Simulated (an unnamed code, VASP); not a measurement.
# FeNi (Tetrataenite) in two plane-wave programs

Aim: how closely do two programs agree when they are given the same cell, functional and k mesh? The cell is taken from a series of VASP runs on this material, whose earlier steps may have relaxed, scaled or displaced it; both programs get it as it stands.

Program: the unnamed code. Level of theory: plane waves, with VASP 6.6.1 beside it; relaxation of cell and atoms at PBE. Results are calculated unless marked as measured.

### Step 1. The structure

It takes space group P4/mmm (No. 123, tetragonal). Conventional cell: a = 2.511 Å, b = 2.511 Å, c = 3.584 Å, α = 90.00°, β = 90.00°, γ = 90.00°. Ni has 4 Ni at 2.51 Å and 8 Fe at 2.52 Å nearest. Nearest to Fe lie 4 Fe at 2.51 Å and 8 Ni at 2.52 Å. Farther neighbours are not listed.

### Step 2. VASP: relaxation of cell and atoms, PBE

The relaxed volume is the usual yardstick between codes: its relative difference is about their pressure difference at one cell divided by the bulk modulus.

Lines of VASP's logs that name or quote its potential files are left out.

INCAR reads:

```
SYSTEM = FeNi
PREC = Accurate
ENCUT = 450
EDIFF = 1E-06
NELM = 100
ISMEAR = 1
SIGMA = 0.15
LREAL = .FALSE.
ALGO = Normal
GGA = PE
NBANDS = 19
ISPIN = 2
MAGMOM = 1 3
LASPH = .TRUE.
LMAXMIX = 4
LORBIT = 11
LWAVE = .FALSE.
LCHARG = .FALSE.
KPAR = 4
IBRION = 2
NSW = 50
ISIF = 3
EDIFFG = -0.006
```

POSCAR reads:

```
FeNi
1.0
    2.5108304279      0.0000000000      0.0000000000
    0.0000000000      2.5108304279      0.0000000000
    0.0000000000      0.0000000000      3.5837804309
Ni Fe
1 1
Direct
    0.5000000000      0.5000000000      0.5000000000
    0.0000000000      0.0000000000      0.0000000000
```

KPOINTS reads:

```
Automatic mesh
0
Gamma
18 18 12
0 0 0
```

Potentials, in the order of the species: Ni and Fe (PBE family, release 64).

On the command line:

```console
$ mpirun -np 4 vasp_std
```

Numbers of over 12 decimals in the logs are rounded to 6 here.

What it wrote:

```text
[banner, memory and clock lines left out]
running    4 mpi-ranks, on    1 nodes
 distrk:  each k-point on    1 cores,    4 groups
 distr:  one band on    1 cores,    1 groups

 POSCAR found type information on POSCAR NiFe
 POSCAR found :  2 types and       2 ions
 LDA part: xc-table for (Slater+PW92), standard interpolation
 POSCAR, INCAR and KPOINTS ok, starting setup
 FFT: planning ... GRIDC
 FFT: planning ... GRID_SOFT
 FFT: planning ... GRID
 WAVECAR not read
 entering main loop
       N       E                     dE             d eps       ncg     rms          rms(c)
DAV:   1     0.776542703822E+02    0.77654E+02   -0.77976E+03 31972   0.118E+03
DAV:   2    -0.122981263288E+02   -0.89952E+02   -0.81218E+02 29454   0.210E+02
DAV:   3    -0.158074125351E+02   -0.35093E+01   -0.33807E+01 32314   0.523E+01
DAV:   4    -0.158430560877E+02   -0.35644E-01   -0.35625E-01 34398   0.479E+00
DAV:   5    -0.158438914247E+02   -0.83534E-03   -0.83529E-03 33071   0.711E-01    0.149E+01
DAV:   6    -0.142688999088E+02    0.15750E+01   -0.84999E+00 32099   0.602E+01    0.946E+00
DAV:   7    -0.143258206429E+02   -0.56921E-01   -0.28714E+00 36500   0.417E+01    0.107E+01
DAV:   8    -0.138813886247E+02    0.44443E+00   -0.14710E+00 37876   0.313E+01    0.430E+00
DAV:   9    -0.138538537422E+02    0.27535E-01   -0.77050E-02 44539   0.587E+00    0.179E+00
DAV:  10    -0.138430850372E+02    0.10769E-01   -0.84821E-03 46610   0.185E+00    0.532E-01
DAV:  11    -0.138430245471E+02    0.60490E-04   -0.10110E-03 42711   0.452E-01    0.165E-01
DAV:  12    -0.138430447654E+02   -0.20218E-04   -0.13812E-04 42787   0.245E-01    0.863E-02
DAV:  13    -0.138430328079E+02    0.11957E-04   -0.20818E-05 45113   0.107E-01    0.354E-02
DAV:  14    -0.138430346685E+02   -0.18605E-05   -0.54775E-06 32617   0.492E-02    0.984E-03
DAV:  15    -0.138430351388E+02   -0.47031E-06   -0.12686E-06 18469   0.212E-02
   1 F= -.13843035E+02 E0= -.13842989E+02  d E =-.138430E+02  mag=     3.2438
 curvature:   0.00 expect dE= 0.000E+00 dE for cont linesearch  0.000E+00
 trial: gam= 0.00000 g(F)=  0.000E+00 g(S)=  0.120E-05 ort = 0.000E+00 (trialstep = 0.100E+01)
 search vector abs. value=  0.120E-05
 reached required accuracy - stopping structural energy minimisation
```

OUTCAR, selected parts (step 2):

```text
ion  position               nearest neighbor table
   1  0.500  0.500  0.500-   2 2.52   2 2.52   2 2.52   2 2.52   2 2.52   2 2.52   2 2.52   2 2.52

  LATTYP: Found a simple tetragonal cell.
 ALAT       =     2.5108304279
 C/A-ratio  =     1.4273287400

 Subroutine GETGRP returns: Found 16 space group operations
 (whereof 16 operations were pure point group operations)

The static configuration has the point symmetry D_4h.

 Found    385 irreducible k-points:

   k-points           NKPTS =    385   k-points in BZ     NKDIM =    385   number of bands    NBANDS=     19

   dimension x,y,z NGX =    18 NGY =   18 NGZ =   28
   dimension x,y,z NGXF=    36 NGYF=   36 NGZF=   56

   ENCUT  =  450.0 eV  33.07 Ry    5.75 a.u.   4.34  4.34  6.20*2*pi/ulx,y,z

   NELECT =      18.0000    total number of electrons

 k-points in reciprocal lattice and weights: Automatic mesh
   0.00000000  0.00000000  0.00000000       0.000
   0.05555556  0.00000000  0.00000000       0.001
   0.11111111  0.00000000  0.00000000       0.001
   0.16666667  0.00000000  0.00000000       0.001
   0.22222222  0.00000000  0.00000000       0.001
   0.27777778  0.00000000  0.00000000       0.001
   0.33333333  0.00000000  0.00000000       0.001
   0.38888889  0.00000000  0.00000000       0.001
   0.44444444  0.00000000  0.00000000       0.001
[...]
0.50000000  0.44444444  0.50000000       0.001
   0.50000000  0.50000000  0.50000000       0.000

 average (electrostatic) potential at core
       1 -83.8753       2 -41.8374

 E-fermi :   7.5377

 spin component 1
 k-point     1 :       0.0000    0.0000    0.0000
  band No.  band energies     occupation
    ...
      7       5.9454      1.00000
      8       6.1310      1.00000
      9       6.8675      1.00000
     10       7.0859      1.00009
     11       7.0859      1.00009
     12       9.8247     -0.00000
     13      16.6392      0.00000
     14      22.1945      0.00000
     15      22.1945      0.00000
     16      27.0912      0.00000
    ...

 k-point     2 :       0.0556    0.0000    0.0000
  band No.  band energies     occupation
    ...
      7       5.9478      1.00000
      8       6.1110      1.00000
      9       6.8312      1.00000
     10       6.8955      1.00000
     11       7.0724      1.00005
     12      10.0939     -0.00000
     13      16.6554      0.00000
     14      21.4000      0.00000
     15      22.3178      0.00000
     16      27.5395      0.00000
    ...

 k-point     3 :       0.1111    0.0000    0.0000
  band No.  band energies     occupation
    ...
      7       5.9615      1.00000
      8       6.0537      1.00000
      9       6.4705      1.00000
     10       6.7287      1.00000
     11       7.0320      1.00001
     12      10.7560      0.00000
     13      16.6979      0.00000
     14      19.7504      0.00000
     15      22.6815      0.00000
     16      28.1204      0.00000
    ...

 k-point     4 :       0.1667    0.0000    0.0000
  band No.  band energies     occupation
    ...
      7       5.9668      1.00000
      8       5.9939      1.00000
      9       6.0090      1.00000
     10       6.5763      1.00000
     11       6.9653      1.00000
     12      11.6293      0.00000
     13      16.6819      0.00000
     14      18.0085      0.00000
     15      23.2691      0.00000
     16      28.1809      0.00000
    ...

 k-point     5 :       0.2222    0.0000    0.0000
  band No.  band energies     occupation
    ...
      7       5.5499      1.00000
      8       5.8613      1.00000
      9       6.1306      1.00000
     10       6.3966      1.00000
     11       6.8732      1.00000
     12      12.6322      0.00000
     13      15.7088      0.00000
     14      17.3060      0.00000
     15      24.0578      0.00000
     16      26.6425      0.00000
    ...

 k-point     6 :       0.2778    0.0000    0.0000
  band No.  band energies     occupation
    ...
      7       5.4159      1.00000
      8       5.7505      1.00000
      9       6.2135      1.00000
     10       6.3592      1.00000
     11       6.7574      1.00000
     12      13.7320      0.00000
     13      14.0206      0.00000
     14      17.5052      0.00000
     15      25.0230      0.00000
     16      25.0325      0.00000
    ...

  Total       -0.0047688     -0.0047688      0.0020311      0.0000000      0.0000000     -0.0000000
  in kB       -0.3381757     -0.3381757      0.1440345      0.0000000      0.0000000     -0.0000000
  external PRESSURE =      -0.1774390 kB  Pullay stress =       0.0000000 kB

  energy-cutoff  :      450.00
  volume of cell :       22.59
      direct lattice vectors                 reciprocal lattice vectors
     2.510830428  0.000000000  0.000000000     0.398274606  0.000000000  0.000000000
     0.000000000  2.510830428  0.000000000     0.000000000  0.398274606  0.000000000
     0.000000000  0.000000000  3.583780431     0.000000000  0.000000000  0.279034952

 POSITION                                       TOTAL-FORCE (eV/Angst)
 -----------------------------------------------------------------------------------
      1.25542      1.25542      1.79189         0.000000      0.000000      0.000000
      0.00000      0.00000      0.00000         0.000000      0.000000      0.000000
 -----------------------------------------------------------------------------------
    total drift:                                0.000000     -0.000000     -0.000000

  FREE ENERGIE OF THE ION-ELECTRON SYSTEM (eV)
  ---------------------------------------------------
  free  energy   TOTEN  =       -13.8430351388 eV

  energy  without entropy=      -13.8428966350  energy(sigma->0) =      -13.84298897

 reached required accuracy - stopping structural energy minimisation

 total charge
# of ion       s       p       d       tot
------------------------------------------
    1        0.513   0.527   8.312   9.353
    2        0.472   0.500   6.189   7.162
--------------------------------------------------
tot          0.986   1.028  14.501  16.515

 magnetization (x)
# of ion       s       p       d       tot
------------------------------------------
    1       -0.029  -0.066   0.711   0.616
    2        0.000  -0.023   2.662   2.639
--------------------------------------------------
tot         -0.029  -0.089   3.373   3.255

[... 6 further parts left out ...]
```

CONTCAR:

```
FeNi
   1.00000000000000
     2.5108304279000002    0.0000000000000000    0.0000000000000000
     0.0000000000000000    2.5108304279000002    0.0000000000000000
     0.0000000000000000    0.0000000000000000    3.5837804309000001
  Ni              Fe
     1     1
Direct
     0.5000000000000000    0.5000000000000000    0.5000000000000000
     0.0000000000000000    0.0000000000000000    0.0000000000000000
```

The magnetic state follows from one typed start and may not be the lowest. The run keeps the 16 symmetry operations of its start, so it cannot find a distortion of lower symmetry.

(Part 1 of 2 ends here.)

[Lines on the potential files, build, host, timing and source positions are cut from VASP's logs without a mark.]

[Logs are printed without paths, hosts, clocks, repeated set-up lines and the standing remarks that a program may print on its own settings, such as how far it seeks lower states.]

[Hosts, paths, dates, database ids (printed as entryN), source tags and the programs' standing remarks are cut or masked in the printed files.]
